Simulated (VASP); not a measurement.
Set up this calculation in VASP 6.6.1, as the native input.

```
Task                   : single point
Functional             : PBE
Potentials or basis    : VASP PAW PBE potentials, release 64 (As, Ca_sv, Zn)
Cutoff                 : 520 eV
k mesh                 : 2 × 2 × 2
Occupations            : gaussian, width 0.1 eV
Spin                   : no spin polarisation
Dipole correction      : no
Further INCAR settings : LREAL = Auto; ALGO = Fast; EDIFF = 1e-06; NBANDS = 98
```

The structure of Ca3Zn8As8 (a cell with a defect) lies in POSCAR:

```
Ca3Zn8As8
1.0
    8.3207255800      0.0000009100      0.0000000000
   -4.1603620000      7.2059601800      0.0000000000
    0.0000000000      0.0000000000      7.0072410000
As Ca Zn
8 3 8
Direct
    0.1639484857      0.3322810272      0.2590688689
    0.3313922465      0.1645560992      0.7402766652
    0.1656773898      0.8331498786      0.2494582390
    0.3314720092      0.6674324557      0.7402546880
    0.6664580793      0.3324813534      0.2593188960
    0.8324681067      0.1660155222      0.7494854251
    0.6661866002      0.8343295333      0.2588570880
    0.8337288584      0.6666648332      0.7405954783
   -0.0011345570     -0.0004598969     -0.0005170366
    0.4992686401     -0.0000025610     -0.0002610157
    0.9989637102      0.4995288624     -0.0001619753
    0.1673041545      0.3340259712      0.6267916288
    0.3326472555      0.1677838438      0.3721792928
    0.1650133030      0.8328526248      0.6205687802
    0.3326645279      0.6659471573      0.3727334339
    0.6649423865      0.3333027570      0.6269337675
    0.8319016873      0.1659212947      0.3777311213
    0.6649637433      0.8310237977      0.6266921603
    0.8312064193      0.6661068232      0.3727374298
```

One way to write it, as run:

INCAR

```
SYSTEM = Ca3Zn8As8
PREC = Accurate
ENCUT = 520
EDIFF = 1E-6
ISMEAR = 0
SIGMA = 0.1
LREAL = Auto
LASPH = .True.
NELM = 100
ALGO = Fast
ISIF = 2
LWAVE = .False.
LCHARG = .False.
GGA = PE
NBANDS = 98
```

KPOINTS

```
regular mesh
0
Gamma
  2 2 2
  0 0 0
```

Potentials or basis: VASP PAW PBE potentials, release 64 (As, Ca_sv, Zn).

Run with:

```console
$ cat potpaw_PBE.64/As/POTCAR potpaw_PBE.64/Ca_sv/POTCAR potpaw_PBE.64/Zn/POTCAR > POTCAR
$ mpirun -np 1 vasp_std > vasp.out
```

Results of the run:

```json
{
  "Pressure": "0.3 GPa",
  "Largest force": "0.033 eV/Å",
  "Band gap on the k mesh": "none (metal or under the smearing width)"
}
```

Caveat: the k mesh is coarse (spacing up to 0.45 Å⁻¹), so the values aren't converged.

It took 9.4 min on 1 thread of Intel(R) Xeon(R) Platinum 8488C (Sapphire Rapids), with other jobs on the host, peak memory 0.61 GiB.
